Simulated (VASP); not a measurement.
# La3Ga (Pm-3m) in VASP: single point with r2SCAN

Aim: the single point of La3Ga with r2SCAN.

All numbers are computed with VASP 6.6.1; they aren't measurements. Logs are shortened: lines on timing, memory, paths and dates and some standing lists are left out, and cuts for length are marked.

### 1 The cell of the first run

Symmetry: Pm-3m, No. 221, cubic system. The conventional cell has a = 4.931 Å, b = 4.931 Å, c = 4.931 Å, α = 90.00°, β = 90.00°, γ = 90.00°. Within 4.6 Å of La (site symmetry 4/mmm) lie 8 La at 3.49 Å and 4 Ga at 3.49 Å. Ga (site symmetry m-3m) has 12 La at 3.49 Å within 4.6 Å.

### 2 Single point, r2SCAN

Input file POSCAR:

```
La3Ga
1.0
    4.9306830000      0.0000000000      0.0000000000
    0.0000000000      4.9306830000      0.0000000000
    0.0000000000      0.0000000000      4.9306830000
La Ga
3 1
Direct
    0.0000000000      0.5000000000      0.5000000000
    0.5000000000      0.5000000000      0.0000000000
    0.5000000000      0.0000000000      0.5000000000
    0.0000000000      0.0000000000      0.0000000000
```

Input file INCAR.step1:

```
SYSTEM = La3Ga
PREC = Accurate
ENCUT = 520
ISMEAR = -1
SIGMA = 0.1
LREAL = .FALSE.
LASPH = .TRUE.
NELM = 80
NBANDS = 31
GGA = PE
ALGO = Normal
EDIFF = 1E-4
LWAVE = .TRUE.
LCHARG = .FALSE.
```

Input file INCAR.step2:

```
SYSTEM = La3Ga
PREC = Accurate
ENCUT = 520
EDIFF = 1E-6
ISMEAR = -1
SIGMA = 0.1
LREAL = .FALSE.
LASPH = .TRUE.
NELM = 80
ALGO = Normal
ISIF = 2
LWAVE = .FALSE.
LCHARG = .FALSE.
METAGGA = R2SCAN
LMIXTAU = .TRUE.
NBANDS = 31
ISTART = 1
```

Input file KPOINTS:

```
regular mesh
0
G
  4 4 4
  0 0 0
```

Potentials or basis: VASP PAW PBE potentials, release 64 (La, Ga_d).

The run is started by

```bash
$ cat potpaw_PBE.64/La/POTCAR potpaw_PBE.64/Ga_d/POTCAR > POTCAR
$ cp INCAR.step1 INCAR
$ mpirun -np 1 vasp_std > vasp.out
$ cp INCAR.step2 INCAR
$ mpirun -np 1 vasp_std > vasp.out
```

OUTCAR:

```text
SYSTEM = La3Ga
   PREC = Accurate
   ENCUT = 520
   EDIFF = 1E-6
   ISMEAR = -1
   LREAL = .FALSE.
   LASPH = .TRUE.
   NELM = 80
   ISIF = 2
   METAGGA = R2SCAN
   ISTART = 1

 ion  position               nearest neighbor table
   1  0.000  0.500  0.500-   2 3.49   3 3.49   2 3.49   3 3.49   2 3.49   3 3.49   2 3.49   3 3.49

   2  0.500  0.500  0.000-   1 3.49   3 3.49   1 3.49   3 3.49   3 3.49   3 3.49   1 3.49   1 3.49

   3  0.500  0.000  0.500-   1 3.49   2 3.49   2 3.49   1 3.49   2 3.49   2 3.49   1 3.49   1 3.49

   4  0.000  0.000  0.000-

  LATTYP: Found a simple cubic cell.
 ALAT       =     4.9306830000

  Lattice vectors:

 A1 = (   4.9306830000,   0.0000000000,   0.0000000000)
 A2 = (   0.0000000000,   4.9306830000,   0.0000000000)
 A3 = (   0.0000000000,   0.0000000000,   4.9306830000)

Analysis of symmetry for initial positions (statically):
=====================================================================
 Subroutine PRICEL returns:
 Original cell was already a primitive cell.

 Routine SETGRP: Setting up the symmetry group for a
 simple cubic supercell.

 Subroutine GETGRP returns: Found 48 space group operations
 (whereof 48 operations were pure point group operations)
 out of a pool of 48 trial point group operations.

The static configuration has the point symmetry O_h .

Analysis of symmetry for dynamics (positions and initial velocities):
=====================================================================
 Subroutine PRICEL returns:
 Original cell was already a primitive cell.

 Routine SETGRP: Setting up the symmetry group for a
 simple cubic supercell.

 Subroutine GETGRP returns: Found 48 space group operations
 (whereof 48 operations were pure point group operations)
 out of a pool of 48 trial point group operations.

The dynamic configuration has the point symmetry O_h .

 Subroutine INISYM returns: Found 48 space group operations
 (whereof 48 operations are pure point group operations),
 and found     1 'primitive' translations

----------------------------------------------------------------------------------------

                                     Primitive cell

  volume of cell :     119.8730

  direct lattice vectors                    reciprocal lattice vectors
     4.930683000  0.000000000  0.000000000     0.202811659  0.000000000  0.000000000
     0.000000000  4.930683000  0.000000000     0.000000000  0.202811659  0.000000000
     0.000000000  0.000000000  4.930683000     0.000000000  0.000000000  0.202811659

  length of vectors
     4.930683000  4.930683000  4.930683000     0.202811659  0.202811659  0.202811659

  position of ions in fractional coordinates (direct lattice)
     0.000000000  0.500000000  0.500000000
     0.500000000  0.500000000  0.000000000
     0.500000000  0.000000000  0.500000000
     0.000000000  0.000000000  0.000000000

  ion indices of the primitive-cell ions
   primitive index   ion index
                 1           1
                 2           2
                 3           3
                 4           4

----------------------------------------------------------------------------------------

 KPOINTS: regular mesh

Automatic generation of k-mesh.
 Grid dimensions read from file:
 generate k-points for:    4    4    4

 Generating k-lattice:

  Cartesian coordinates                     Fractional coordinates (reciprocal lattice)
     0.050702915  0.000000000  0.000000000     0.250000000  0.000000000  0.000000000
     0.000000000  0.050702915  0.000000000     0.000000000  0.250000000  0.000000000
     0.000000000  0.000000000  0.050702915     0.000000000  0.000000000  0.250000000

  Length of vectors
     0.050702915  0.050702915  0.050702915

  Shift w.r.t. Gamma in fractional coordinates (k-lattice)
     0.000000000  0.000000000  0.000000000

 Subroutine IBZKPT returns following result:
 ===========================================

 Found     10 irreducible k-points:

 Following reciprocal coordinates:
            Coordinates               Weight
  0.000000  0.000000  0.000000      1.000000
  0.250000  0.000000  0.000000      6.000000
  0.500000  0.000000  0.000000      3.000000
  0.250000  0.250000  0.000000     12.000000
  0.500000  0.250000  0.000000     12.000000
  0.500000  0.500000  0.000000      3.000000
  0.250000  0.250000  0.250000      8.000000
  0.500000  0.250000  0.250000     12.000000
  0.500000  0.500000  0.250000      6.000000
  0.500000  0.500000  0.500000      1.000000
   k-points           NKPTS =     10   k-points in BZ     NKDIM =     10   number of bands    NBANDS=     31
   number of dos      NEDOS =    301   number of ions     NIONS =      4
   total plane-waves  NPLWV =  64000
   dimension x,y,z NGX =    40 NGY =   40 NGZ =   40
   dimension x,y,z NGXF=    80 NGYF=   80 NGZF=   80
   ions per type =               3   1
   NGX,Y,Z   is equivalent  to a cutoff of  13.49, 13.49, 13.49 a.u.
   NGXF,Y,Z  is equivalent  to a cutoff of  26.97, 26.97, 26.97 a.u.
 SYSTEM =  La3Ga
   PREC   = accura    normal or accurate (medium, high low for compatibility)
   ISTART =      1    job   : 0-new  1-cont  2-samecut
   ICHARG =      0    charge: 1-file 2-atom 10-const
   ISPIN  =      1    spin polarized calculation?
   LNONCOLLINEAR =      F non collinear calculations
   LSORBIT =      F    spin-orbit coupling
   LASPH  =      T    aspherical Exc in radial PAW
   ENCUT  =  520.0 eV  38.22 Ry    6.18 a.u.   9.17  9.17  9.17*2*pi/ulx,y,z
   NELM   =     80;   NELMIN=  2; NELMDL=  0     # of ELM steps
   EDIFF  = 0.1E-05   stopping-criterion for ELM
   LREAL  =      F    real-space projection
   EDIFFG = 0.1E-04   stopping-criterion for IOM
   NSW    =      0    number of steps for IOM
   IBRION =     -1    ionic relax: 0-MD 1-quasi-New 2-CG
   NFREE  =      0    steps in history (QN), initial steepest desc. (CG)
   ISIF   =      2    stress and relaxation
   ISYM   =      2    0-nonsym 1-usesym 2-fastsym
   POTIM  = 0.5000    time-step for ionic-motion
   TEBEG  =    0.0;   TEEND  =   0.0 temperature during run
   PSTRESS=    0.0 pullay stress
   NELECT =      46.0000    total number of electrons
   NUPDOWN=      -1.0000    fix difference up-down
   EMIN   =  10.00;   EMAX   =-10.00  energy-range for DOS
   EFERMI =   0.00;   METHOD = LEGACY
   ISMEAR =    -1;   SIGMA  =   0.10  broadening in eV -4-tet -1-fermi 0-gaus
   EFERMI_NEDOS =   21; number of points for ismear=-14 and -15
   IALGO  =     38    algorithm
   IMIX   =      4    mixing-type and parameters
     AMIX     =   0.40;   BMIX     =  1.00
     AMIX_MAG =   1.60;   BMIX_MAG =  1.00
  volume/ion in A,a.u.               =      29.97       202.24
  Fermi-wavevector in a.u.,A,eV,Ry     =   1.189653  2.248118 19.255980  1.415275
  Thomas-Fermi vector in A             =   2.325756
   LORBIT       =      0    0 simple, 1 ext, 2 COOP (PROOUT), +10 PAW based schemes
   METAGGA = R2SCAN    functional components
   LHFCALC =     F    Hartree Fock is set to
   AEXX    =    0.0000 exact exchange contribution
   IVDW    =     0    specifies the selected vdW correction
   LEPSILON=     F    determine dielectric tensor
   LRPA    =     F    only Hartree local field effects (RPA)
 non-spin polarized calculation
  energy-cutoff  :      520.00
  volume of cell :      119.87
 maximum number of plane-waves:      3239
 NGX is ok and might be reduce to    40
   NGX = 19   NGY = 19   NGZ = 19

 number of electron      45.9999983 magnetization

 Free energy of the ion-electron system (eV)
  ---------------------------------------------------
  ext. energy  EPLUGINS =         0.00000000
  ---------------------------------------------------
  free energy    TOTEN  =      -101.93699489 eV

  energy without entropy =     -101.74795242  energy(sigma->0) =     -101.84247366

 E-fermi :   8.2208     XC(G=0): -10.8665

 val. band max:        8.1989111583   @ k =   0.2500   0.2500   0.2500
 cond. band min:       8.2274169898   @ k =   0.5000   0.5000   0.0000
 fundamental gap:      0.0285058314
 Fermi energy:         8.2207782348

 k-point     1 :       0.0000    0.0000    0.0000
  band No.  band energies     occupation
      1     -25.8201      2.00000
      2     -25.3571      2.00000
      3     -25.3571      2.00000
      4      -9.7917      2.00000
      5      -9.7917      2.00000
      6      -9.7917      2.00000
[... 23 lines left out ...]
     30      10.5030      0.00000
     31      10.5030      0.00000

 k-point     2 :       0.2500    0.0000    0.0000
  band No.  band energies     occupation
      1     -25.7629      2.00000
      2     -25.4178      2.00000
      3     -25.3560      2.00000
      4      -9.6720      2.00000
      5      -9.6720      2.00000
      6      -9.6026      2.00000
[... 23 lines left out ...]
     30      10.4883      0.00000
     31      10.4893      0.00000

 k-point     3 :       0.5000    0.0000    0.0000
  band No.  band energies     occupation
      1     -25.6694      2.00000
      2     -25.5150      2.00000
      3     -25.3548      2.00000
      4      -9.5054      2.00000
      5      -9.5054      2.00000
      6      -9.1087      2.00000
[... 23 lines left out ...]
     30      10.1423      0.00000
     31      10.1435      0.00000

 k-point     4 :       0.2500    0.2500    0.0000
  band No.  band energies     occupation
      1     -25.7114      2.00000
      2     -25.4353      2.00000
      3     -25.3903      2.00000
      4      -9.7814      2.00000
      5      -9.5439      2.00000
      6      -9.2823      2.00000
[... 23 lines left out ...]
     30      10.2193      0.00000
     31      10.5367      0.00000

 k-point     5 :       0.5000    0.2500    0.0000
  band No.  band energies     occupation
      1     -25.6234      2.00000
      2     -25.5131      2.00000
      3     -25.4009      2.00000
      4      -9.6772      2.00000
      5      -9.4466      2.00000
      6      -9.3528      2.00000
[... 23 lines left out ...]
     30      10.4698      0.00000
     31      10.5018      0.00000

 k-point     6 :       0.5000    0.5000    0.0000
  band No.  band energies     occupation
      1     -25.5131      2.00000
      2     -25.5113      2.00000
      3     -25.5113      2.00000
      4      -9.7900      2.00000
      5      -9.6468      2.00000
      6      -9.0290      2.00000
[... 23 lines left out ...]
     30      10.2891      0.00000
     31      10.3580      0.00000

 k-point     7 :       0.2500    0.2500    0.2500
  band No.  band energies     occupation
      1     -25.6676      2.00000
      2     -25.4339      2.00000
      3     -25.4339      2.00000
      4      -9.9864      2.00000
      5      -9.3202      2.00000
      6      -9.3202      2.00000
[... 23 lines left out ...]
     30      10.1983      0.00000
     31      10.2608      0.00000

 k-point     8 :       0.5000    0.2500    0.2500
  band No.  band energies     occupation
      1     -25.5898      2.00000
      2     -25.5114      2.00000
      3     -25.4324      2.00000
      4     -10.0307      2.00000
      5      -9.4694      2.00000
      6      -9.3725      2.00000
[... 23 lines left out ...]
     30      10.4271      0.00000
     31      10.4665      0.00000

 k-point     9 :       0.5000    0.5000    0.2500
  band No.  band energies     occupation
      1     -25.5105      2.00000
      2     -25.5096      2.00000
      3     -25.5096      2.00000
      4     -10.2074      2.00000
      5      -9.6324      2.00000
      6      -9.4082      2.00000
[... 23 lines left out ...]
     30      10.4412      0.00000
     31      10.4570      0.00000

 k-point    10 :       0.5000    0.5000    0.5000
  band No.  band energies     occupation
      1     -25.5079      2.00000
      2     -25.5079      2.00000
      3     -25.5079      2.00000
      4     -10.4588      2.00000
      5      -9.6179      2.00000
      6      -9.6179      2.00000
[... 23 lines left out ...]
     30      10.1326      0.00000
     31      10.1326      0.00000

------------------------ aborting loop because EDIFF is reached ----------------------------------------

  FORCE on cell =-STRESS in cart. coord.  units (eV):
  Direction    XX          YY          ZZ          XY          YZ          ZX
  --------------------------------------------------------------------------------------
  -------------------------------------------------------------------------------------
  Total        0.1912339      0.1912339      0.1912339     -0.0000000     -0.0000000      0.0000000
  in kB        2.5559615      2.5559615      2.5559615     -0.0000000     -0.0000000      0.0000000
  external PRESSURE =       2.5559615 kB  Pullay stress =       0.0000000 kB

 VOLUME and BASIS-vectors are now :
 -----------------------------------------------------------------------------
  energy-cutoff  :      520.00
  volume of cell :      119.87
      direct lattice vectors                 reciprocal lattice vectors
     4.930683000  0.000000000  0.000000000     0.202811659  0.000000000  0.000000000
     0.000000000  4.930683000  0.000000000     0.000000000  0.202811659  0.000000000
     0.000000000  0.000000000  4.930683000     0.000000000  0.000000000  0.202811659

 POSITION                                       TOTAL-FORCE (eV/Angst)
 -----------------------------------------------------------------------------------
      0.00000      2.46534      2.46534         0.000000      0.000000      0.000000
      2.46534      2.46534      0.00000         0.000000      0.000000      0.000000
      2.46534      0.00000      2.46534         0.000000      0.000000      0.000000
      0.00000      0.00000      0.00000         0.000000      0.000000      0.000000
 -----------------------------------------------------------------------------------
    total drift:                                0.000000     -0.000000     -0.000000

  FREE ENERGIE OF THE ION-ELECTRON SYSTEM (eV)
  ---------------------------------------------------
  free  energy   TOTEN  =      -101.9369948920 eV

  energy  without entropy=     -101.7479524184  energy(sigma->0) =     -101.84247366
```

It took 4.2 min on 1 thread of AMD EPYC 7R43 (Zen 3), shared host; peak memory 0.24 GiB.

Results:

```yaml
Free_energy: -101.9370 eV
Pressure: 0.3 GPa
Band_gap_on_the_k_mesh: zero (bands 23 and 24 overlap by 1.23 eV)
```

Levels at points of the mesh, in eV from the Fermi level:
```tsv
k point	band 19	band 20	band 21	band 22	band 23	band 24	band 25	band 26	band 27	band 28
(0.00, 0.00, 0.00)	-3.05	-1.03	-1.03	-1.03	-0.93	-0.93	0.85	0.85	0.85	1.80
(0.50, 0.00, 0.00)	-2.58	-1.42	-0.84	-0.84	-0.64	0.77	1.15	1.33	1.48	1.48
(0.50, 0.50, 0.00)	-1.65	-1.29	-1.29	0.01	0.01	0.23	0.87	1.27	1.27	1.68
(0.50, 0.50, 0.50)	-1.09	-1.09	-1.09	0.30	0.30	0.30	1.48	1.68	1.68	1.68
```

Caveat: the PAW data sets were made with another functional, which shifts forces and pressure a little; spin-orbit coupling is left out, which moves the levels of the heavy elements.
